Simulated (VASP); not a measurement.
# TiFe (Pm-3m) in VASP: equation of state

How stiff is TiFe in PBE, and what volume does it want? The cell is scaled to several volumes.

Program: VASP 6.6.1. These are calculated values, not measurements. Logs are shortened: lines on timing, memory, paths and dates and some standing lists are left out, and cuts for length are marked.

**1. The structure**

Symmetry: Pm-3m, No. 221, cubic system. Conventional cell: a = 2.976 Å, b = 2.976 Å, c = 2.976 Å, α = 90.00°, β = 90.00°, γ = 90.00°. Fe (site symmetry m-3m) has 8 Ti at 2.58 Å as nearest neighbours. Around Ti (site symmetry m-3m) lie 8 Fe at 2.58 Å.

**2. Equation of state, PBE, collinear spin, ferromagnetic start, 12.39 Å³/atom (volume scaled by 0.94)**

INCAR reads:

```
SYSTEM = TiFe
ALGO = Normal
EDIFF = 1E-7
ENCUT = 520
GGA = PE
ISIF = 2
ISMEAR = -1
ISPIN = 2
LASPH = .TRUE.
LCHARG = .FALSE.
LMAXMIX = 4
LORBIT = 11
LREAL = .FALSE.
LWAVE = .FALSE.
MAGMOM = 3 1
NBANDS = 21
NELM = 100
PREC = Accurate
SIGMA = 0.05
```

KPOINTS reads:

```
k-points
0
G
  9 9 9
  0 0 0
```

POSCAR reads:

```
TiFe
1.0
    2.9152482595      0.0000000000      0.0000000000
    0.0000000000      2.9152482595      0.0000000000
    0.0000000000      0.0000000000      2.9152482595
Fe Ti
1 1
Direct
    0.0000000000      0.0000000000      0.0000000000
    0.5000000000      0.5000000000      0.5000000000
```

Potentials or basis: VASP PAW PBE potentials, release 64 (Fe, Ti_sv).

Command:

```
$ cat potpaw_PBE.64/Fe/POTCAR potpaw_PBE.64/Ti_sv/POTCAR > POTCAR
$ mpirun -np 1 vasp_std > vasp.out
```

OUTCAR:

```text
SYSTEM = TiFe
   EDIFF = 1E-7
   ENCUT = 520
   GGA = PE
   ISIF = 2
   ISMEAR = -1
   ISPIN = 2
   LASPH = .TRUE.
   LORBIT = 11
   LREAL = .FALSE.
   NELM = 100
   PREC = Accurate

 ion  position               nearest neighbor table
   1  0.000  0.000  0.000-   2 2.52   2 2.52   2 2.52   2 2.52   2 2.52   2 2.52   2 2.52   2 2.52

   2  0.500  0.500  0.500-   1 2.52   1 2.52   1 2.52   1 2.52   1 2.52   1 2.52   1 2.52   1 2.52

  LATTYP: Found a simple cubic cell.
 ALAT       =     2.9152482595

  Lattice vectors:

 A1 = (   2.9152482595,   0.0000000000,   0.0000000000)
 A2 = (   0.0000000000,   2.9152482595,   0.0000000000)
 A3 = (   0.0000000000,   0.0000000000,   2.9152482595)

Analysis of symmetry for initial positions (statically):
=====================================================================
 Subroutine PRICEL returns:
 Original cell was already a primitive cell.

 Routine SETGRP: Setting up the symmetry group for a
 simple cubic supercell.

 Subroutine GETGRP returns: Found 48 space group operations
 (whereof 48 operations were pure point group operations)
 out of a pool of 48 trial point group operations.

The static configuration has the point symmetry O_h .

Analysis of symmetry for dynamics (positions and initial velocities):
=====================================================================
 Subroutine PRICEL returns:
 Original cell was already a primitive cell.

 Routine SETGRP: Setting up the symmetry group for a
 simple cubic supercell.

 Subroutine GETGRP returns: Found 48 space group operations
 (whereof 48 operations were pure point group operations)
 out of a pool of 48 trial point group operations.

The dynamic configuration has the point symmetry O_h .

Analysis of structural, dynamic, and magnetic symmetry:
=====================================================================
 Subroutine PRICEL returns:
 Original cell was already a primitive cell.

 Routine SETGRP: Setting up the symmetry group for a
 simple cubic supercell.

 Subroutine GETGRP returns: Found 48 space group operations
 (whereof 48 operations were pure point group operations)
 out of a pool of 48 trial point group operations.

The overall configuration has the point symmetry O_h .

 Subroutine INISYM returns: Found 48 space group operations
 (whereof 48 operations are pure point group operations),
 and found     1 'primitive' translations

----------------------------------------------------------------------------------------

                                     Primitive cell

  volume of cell :      24.7757

  direct lattice vectors                    reciprocal lattice vectors
     2.915248260  0.000000000  0.000000000     0.343023959  0.000000000  0.000000000
     0.000000000  2.915248260  0.000000000     0.000000000  0.343023959  0.000000000
     0.000000000  0.000000000  2.915248260     0.000000000  0.000000000  0.343023959

  length of vectors
     2.915248260  2.915248260  2.915248260     0.343023959  0.343023959  0.343023959

  position of ions in fractional coordinates (direct lattice)
     0.000000000  0.000000000  0.000000000
     0.500000000  0.500000000  0.500000000

  ion indices of the primitive-cell ions
   primitive index   ion index
                 1           1
                 2           2

----------------------------------------------------------------------------------------

 KPOINTS: k-points

Automatic generation of k-mesh.
 Grid dimensions read from file:
 generate k-points for:    9    9    9

 Generating k-lattice:

  Cartesian coordinates                     Fractional coordinates (reciprocal lattice)
     0.038113773  0.000000000  0.000000000     0.111111111  0.000000000  0.000000000
     0.000000000  0.038113773  0.000000000     0.000000000  0.111111111  0.000000000
     0.000000000  0.000000000  0.038113773     0.000000000  0.000000000  0.111111111

  Length of vectors
     0.038113773  0.038113773  0.038113773

  Shift w.r.t. Gamma in fractional coordinates (k-lattice)
     0.000000000  0.000000000  0.000000000

 Subroutine IBZKPT returns following result:
 ===========================================

 Found     35 irreducible k-points:

 Following reciprocal coordinates:
            Coordinates               Weight
  0.000000  0.000000  0.000000      1.000000
  0.111111  0.000000  0.000000      6.000000
  0.222222  0.000000  0.000000      6.000000
  0.333333  0.000000  0.000000      6.000000
  0.444444  0.000000  0.000000      6.000000
  0.111111  0.111111  0.000000     12.000000
[... 27 lines left out ...]
  0.444444  0.444444  0.333333     24.000000
  0.444444  0.444444  0.444444      8.000000
   k-points           NKPTS =     35   k-points in BZ     NKDIM =     35   number of bands    NBANDS=     21
   number of dos      NEDOS =    301   number of ions     NIONS =      2
   total plane-waves  NPLWV =  13824
   dimension x,y,z NGX =    24 NGY =   24 NGZ =   24
   dimension x,y,z NGXF=    48 NGYF=   48 NGZF=   48
[... 87 lines left out ...]
      1     -47.9095      1.00000
      2     -24.0292      1.00000
      3     -23.9798      1.00000
      4     -23.9798      1.00000
      5       1.5872      1.00000
      6       5.1128      1.00000
[... 13 lines left out ...]
     20      26.3267      0.00000
     21      29.9802      0.00000

 k-point     3 :       0.2222    0.0000    0.0000
  band No.  band energies     occupation
      1     -47.8965      1.00000
      2     -24.1455      1.00000
      3     -23.9723      1.00000
      4     -23.9723      1.00000
      5       2.3371      1.00000
      6       5.4586      1.00000
[... 13 lines left out ...]
     20      26.8802      0.00000
     21      29.1974      0.00000
[... 721 lines left out ...]
 k-point    34 :       0.4444    0.4444    0.3333
  band No.  band energies     occupation
      1     -47.8053      1.00000
      2     -24.2729      1.00000
      3     -24.2725      1.00000
      4     -24.1891      1.00000
      5       6.1079      1.00000
      6       6.3172      1.00000
[... 13 lines left out ...]
     20      22.0845      0.00000
     21      22.4255      0.00000

 k-point    35 :       0.4444    0.4444    0.4444
  band No.  band energies     occupation
      1     -47.7965      1.00000
      2     -24.2659      1.00000
      3     -24.2659      1.00000
      4     -24.2656      1.00000
      5       6.4565      1.00000
      6       6.6524      1.00000
[... 13 lines left out ...]
     20      20.3436      0.00000
     21      21.0569      0.00000
 Fermi energy:         8.8947130390

 spin component 2

 k-point     1 :       0.0000    0.0000    0.0000
  band No.  band energies     occupation
      1     -47.9146      1.00000
      2     -23.9828      1.00000
      3     -23.9828      1.00000
      4     -23.9828      1.00000
      5       1.3238      1.00000
      6       4.9860      1.00000
[... 13 lines left out ...]
     20      25.7073      0.00000
     21      30.4893      0.00000

 k-point     2 :       0.1111    0.0000    0.0000
  band No.  band energies     occupation
      1     -47.9095      1.00000
      2     -24.0292      1.00000
      3     -23.9798      1.00000
      4     -23.9798      1.00000
      5       1.5872      1.00000
      6       5.1128      1.00000
[... 13 lines left out ...]
     20      26.3266      0.00000
     21      29.9801      0.00000

 k-point     3 :       0.2222    0.0000    0.0000
  band No.  band energies     occupation
      1     -47.8965      1.00000
      2     -24.1455      1.00000
      3     -23.9723      1.00000
      4     -23.9723      1.00000
      5       2.3370      1.00000
      6       5.4586      1.00000
[... 13 lines left out ...]
     20      26.8801      0.00000
     21      29.1973      0.00000
[... 721 lines left out ...]
 k-point    34 :       0.4444    0.4444    0.3333
  band No.  band energies     occupation
      1     -47.8053      1.00000
      2     -24.2729      1.00000
      3     -24.2725      1.00000
      4     -24.1891      1.00000
      5       6.1079      1.00000
      6       6.3172      1.00000
[... 13 lines left out ...]
     20      22.0845      0.00000
     21      22.4254      0.00000

 k-point    35 :       0.4444    0.4444    0.4444
  band No.  band energies     occupation
      1     -47.7965      1.00000
      2     -24.2659      1.00000
      3     -24.2659      1.00000
      4     -24.2656      1.00000
      5       6.4565      1.00000
      6       6.6524      1.00000
[... 13 lines left out ...]
     20      20.3436      0.00000
     21      21.0569      0.00000

------------------------ aborting loop because EDIFF is reached ----------------------------------------

  FORCE on cell =-STRESS in cart. coord.  units (eV):
  Direction    XX          YY          ZZ          XY          YZ          ZX
  --------------------------------------------------------------------------------------
  -------------------------------------------------------------------------------------
  Total        1.1817280      1.1817280      1.1817280     -0.0000000     -0.0000000      0.0000000
  in kB       76.4190233     76.4190233     76.4190233     -0.0000000     -0.0000000      0.0000000
  external PRESSURE =      76.4190233 kB  Pullay stress =       0.0000000 kB

 VOLUME and BASIS-vectors are now :
 -----------------------------------------------------------------------------
  energy-cutoff  :      520.00
  volume of cell :       24.78
      direct lattice vectors                 reciprocal lattice vectors
     2.915248260  0.000000000  0.000000000     0.343023959  0.000000000  0.000000000
     0.000000000  2.915248260  0.000000000     0.000000000  0.343023959  0.000000000
     0.000000000  0.000000000  2.915248260     0.000000000  0.000000000  0.343023959

 POSITION                                       TOTAL-FORCE (eV/Angst)
 -----------------------------------------------------------------------------------
      0.00000      0.00000      0.00000         0.000000      0.000000      0.000000
      1.45762      1.45762      1.45762         0.000000      0.000000      0.000000
 -----------------------------------------------------------------------------------
    total drift:                                0.000000      0.000000     -0.000000

  FREE ENERGIE OF THE ION-ELECTRON SYSTEM (eV)
  ---------------------------------------------------
  free  energy   TOTEN  =       -16.9240485199 eV

  energy  without entropy=      -16.9191585271  energy(sigma->0) =      -16.92160352

 total charge

# of ion       s       p       d       tot
------------------------------------------
    1        0.527   0.516   6.411   7.454
    2        2.274   6.217   1.935  10.426
--------------------------------------------------
tot          2.801   6.733   8.346  17.880

 magnetization (x)

# of ion       s       p       d       tot
------------------------------------------
    1       -0.000  -0.000   0.000   0.000
    2       -0.000  -0.000  -0.000  -0.000
--------------------------------------------------
tot         -0.000  -0.000   0.000   0.000
```

Wall time 31 s (1 thread of Intel Xeon Platinum 8488C (Sapphire Rapids), shared host); peak memory 0.16 GiB.

What came out:

```yaml
Free_energy: -16.9240 eV
Pressure: 7.6 GPa
Band_gap_on_the_k_mesh: none (metal or under the smearing width)
Net_moment: 0.00 μB per cell
Valence_electrons_inside_the_program's_atomic_spheres: Fe 7.45; Ti 10.43
```

Caveat: the starting moments collapsed, and a magnetic state may lie lower.

**3. Equation of state, PBE, collinear spin, ferromagnetic start, 12.65 Å³/atom (volume scaled by 0.96)**

INCAR reads:

```
PREC     = Accurate       # precision mode
ENCUT    = 520            # plane-wave cutoff, eV
EDIFF    = 1E-7           # SCF threshold, eV
ISMEAR   = -1             # smearing method
SIGMA    = 0.05           # smearing width, eV
LREAL    = F              # projectors in reciprocal space
LASPH    = T              # aspherical terms in the spheres
NELM     = 150            # most SCF steps
ALGO     = Normal         # electronic algorithm
ISIF     = 2              # what is computed and relaxed
LWAVE    = F              # write WAVECAR
LCHARG   = F              # write CHGCAR
ISPIN    = 2              # spin polarisation
MAGMOM   = 3 1            # initial moments
LORBIT   = 11             # projections on sites
LMAXMIX  = 4              # l up to which the mixer works
GGA      = PE             # functional
NBANDS   = 21             # bands
```

KPOINTS reads:

```
Automatic mesh
0
Gamma
  9 9 9
```

POSCAR reads:

```
TiFe
1.0
    2.9357788533      0.0000000000      0.0000000000
    0.0000000000      2.9357788533      0.0000000000
    0.0000000000      0.0000000000      2.9357788533
Fe Ti
1 1
Direct
    0.0000000000      0.0000000000      0.0000000000
    0.5000000000      0.5000000000      0.5000000000
```

Potentials or basis: VASP PAW PBE potentials, release 64 (Fe, Ti_sv).

Command:

```
$ cat potpaw_PBE.64/Fe/POTCAR potpaw_PBE.64/Ti_sv/POTCAR > POTCAR
$ mpirun -np 1 vasp_std > vasp.out
```

It took 27 s on 1 thread of Intel Xeon Platinum 8488C (Sapphire Rapids), shared host; peak memory 0.16 GiB.

The run converged. Its results:

```
Free energy                                           : -16.9418 eV
Pressure                                              : 3.2 GPa
Band gap on the k mesh                                : none (metal or under the smearing width)
Net moment                                            : 0.00 μB per cell
Valence electrons inside the program's atomic spheres : Fe 7.41; Ti 10.39
```

Caveat: the starting moments collapsed, and a magnetic state may lie lower.

**4. Equation of state, PBE, collinear spin, ferromagnetic start, 12.92 Å³/atom (volume scaled by 0.98)**

INCAR reads:

```
PREC = Accurate
ENCUT = 520
EDIFF = 1E-7
ISMEAR = -1
SIGMA = 0.05
LREAL = F
LASPH = T
NELM = 120
ALGO = Normal
ISIF = 2
LWAVE = F
LCHARG = F
ISPIN = 2
MAGMOM = 3 1
LORBIT = 11
LMAXMIX = 4
GGA = PE
NBANDS = 21
```

KPOINTS reads:

```
regular mesh
0
Gamma
  9 9 9
```

POSCAR reads:

```
TiFe
1.0
    2.9560262438      0.0000000000      0.0000000000
    0.0000000000      2.9560262438      0.0000000000
    0.0000000000      0.0000000000      2.9560262438
Fe Ti
1 1
Direct
    0.0000000000      0.0000000000      0.0000000000
    0.5000000000      0.5000000000      0.5000000000
```

Command:

```
$ cat potpaw_PBE.64/Fe/POTCAR potpaw_PBE.64/Ti_sv/POTCAR > POTCAR
$ mpirun -np 1 vasp_std > vasp.out
```

It took 30 s on 1 thread of Intel Xeon Platinum 8488C (Sapphire Rapids), shared host; peak memory 0.16 GiB.

The run converged. Its results:

| Quantity | Value |
| --- | --- |
| Free energy | -16.9456 eV |
| Pressure | -0.9 GPa |
| Band gap on the k mesh | none (metal or under the smearing width) |
| Net moment | 0.00 μB per cell |
| Valence electrons inside the program's atomic spheres | Fe 7.37; Ti 10.36 |

Caveat: the starting moments collapsed, and a magnetic state may lie lower.

**5. Equation of state, PBE, collinear spin, ferromagnetic start, 13.44 Å³/atom (volume scaled by 1.02)**

INCAR reads:

```
  PREC = Accurate
  ENCUT = 520
  EDIFF = 1E-7
  ISMEAR = -1
  SIGMA = 0.05
  LREAL = False
  LASPH = True
  NELM = 120
  ALGO = Normal
  ISIF = 2
  LWAVE = False
  LCHARG = False
  ISPIN = 2
  MAGMOM = 3 1
  LORBIT = 11
  LMAXMIX = 4
  GGA = PE
  NBANDS = 21
```

KPOINTS reads:

```
Automatic mesh
0
Gamma
  9 9 9
```

POSCAR reads:

```
TiFe
1.0
    2.9957091837      0.0000000000      0.0000000000
    0.0000000000      2.9957091837      0.0000000000
    0.0000000000      0.0000000000      2.9957091837
Fe Ti
1 1
Direct
    0.0000000000      0.0000000000      0.0000000000
    0.5000000000      0.5000000000      0.5000000000
```

Command:

```
$ cat potpaw_PBE.64/Fe/POTCAR potpaw_PBE.64/Ti_sv/POTCAR > POTCAR
$ mpirun -np 1 vasp_std > vasp.out
```

It took 32 s on 1 thread of Intel Xeon Platinum 8488C (Sapphire Rapids), shared host; peak memory 0.17 GiB.

It converged, with:

```yaml
Free_energy: -16.9168 eV
Pressure: -7.8 GPa
Band_gap_on_the_k_mesh: none (metal or under the smearing width)
Net_moment: 0.00 μB per cell
Valence_electrons_inside_the_program's_atomic_spheres: Fe 7.30; Ti 10.29
```

Caveat: the starting moments collapsed, and a magnetic state may lie lower.

**6. Equation of state, PBE, collinear spin, ferromagnetic start, 13.71 Å³/atom (volume scaled by 1.04)**

INCAR reads:

```
SYSTEM = TiFe
  PREC = Accurate
  ENCUT = 520
  EDIFF = 1E-7
  ISMEAR = -1
  SIGMA = 0.05
  LREAL = .FALSE.
  LASPH = .TRUE.
  NELM = 120
  ALGO = Normal
  ISIF = 2
  LWAVE = .FALSE.
  LCHARG = .FALSE.
  ISPIN = 2
  MAGMOM = 3 1
  LORBIT = 11
  LMAXMIX = 4
  GGA = PE
  NBANDS = 21
```

KPOINTS reads:

```
regular mesh
0
G
  9 9 9
  0 0 0
```

POSCAR reads:

```
TiFe
1.0
    3.0151623858      0.0000000000      0.0000000000
    0.0000000000      3.0151623858      0.0000000000
    0.0000000000      0.0000000000      3.0151623858
Fe Ti
1 1
Direct
    0.0000000000      0.0000000000      0.0000000000
    0.5000000000      0.5000000000      0.5000000000
```

Potentials or basis: VASP PAW PBE potentials, release 64 (Fe, Ti_sv).

Command:

```
$ cat potpaw_PBE.64/Fe/POTCAR potpaw_PBE.64/Ti_sv/POTCAR > POTCAR
$ mpirun -np 1 vasp_std > vasp.out
```

Run time: 34 s. Hardware: 1 thread of Intel Xeon Platinum 8488C (Sapphire Rapids), shared host; peak memory 0.16 GiB.

Results (log left out):

```yaml
Free_energy: -16.8865 eV
Pressure: -10.7 GPa
Band_gap_on_the_k_mesh: none (metal or under the smearing width)
Net_moment: 0.00 μB per cell
Valence_electrons_inside_the_program's_atomic_spheres: Fe 7.26; Ti 10.27
```

Caveat: the starting moments collapsed, and a magnetic state may lie lower.

**7. Equation of state, PBE, collinear spin, ferromagnetic start, 13.97 Å³/atom (volume scaled by 1.06)**

INCAR reads:

```
PREC = Accurate
ENCUT = 520
EDIFF = 1E-7
ISMEAR = -1
SIGMA = 0.05
LREAL = F
LASPH = T
NELM = 100
ALGO = Normal
ISIF = 2
LWAVE = F
LCHARG = F
ISPIN = 2
MAGMOM = 3 1
LORBIT = 11
LMAXMIX = 4
GGA = PE
NBANDS = 21
```

KPOINTS reads:

```
regular mesh
0
Gamma
  9 9 9
```

POSCAR reads:

```
TiFe
1.0
    3.0343677595      0.0000000000      0.0000000000
    0.0000000000      3.0343677595      0.0000000000
    0.0000000000      0.0000000000      3.0343677595
Fe Ti
1 1
Direct
    0.0000000000      0.0000000000      0.0000000000
    0.5000000000      0.5000000000      0.5000000000
```

Command:

```
$ cat potpaw_PBE.64/Fe/POTCAR potpaw_PBE.64/Ti_sv/POTCAR > POTCAR
$ mpirun -np 1 vasp_std > vasp.out
```

Wall time 48 s (1 thread of Intel Xeon Platinum 8488C (Sapphire Rapids), shared host); peak memory 0.17 GiB.

It converged, with:

| Item | Value |
| --- | --- |
| Free energy | -16.8470 eV |
| Pressure | -13.3 GPa |
| Band gap on the k mesh | none (metal or under the smearing width) |
| Net moment | 0.00 μB per cell |
| Valence electrons inside the program's atomic spheres | Fe 7.23; Ti 10.24 |

Caveat: the starting moments collapsed, and a magnetic state may lie lower.

**8. Equation of state, PBE, collinear spin, ferromagnetic start**

This step only gathers the single runs of the series.

What came out:

- Equilibrium volume: 12.86 Å³/atom
- Bulk modulus: 190 GPa
- Pressure derivative of the bulk modulus: 4.1

Energy against volume, from the lowest point:
| volume (Å³/atom) | energy (meV/atom) |
| --- | --- |
| 12.388 | 10.80 |
| 12.651 | 1.91 |
| 12.915 | 0.00 |
| 13.179 | 4.38 |
| 13.442 | 14.42 |
| 13.706 | 29.57 |
| 13.969 | 49.31 |
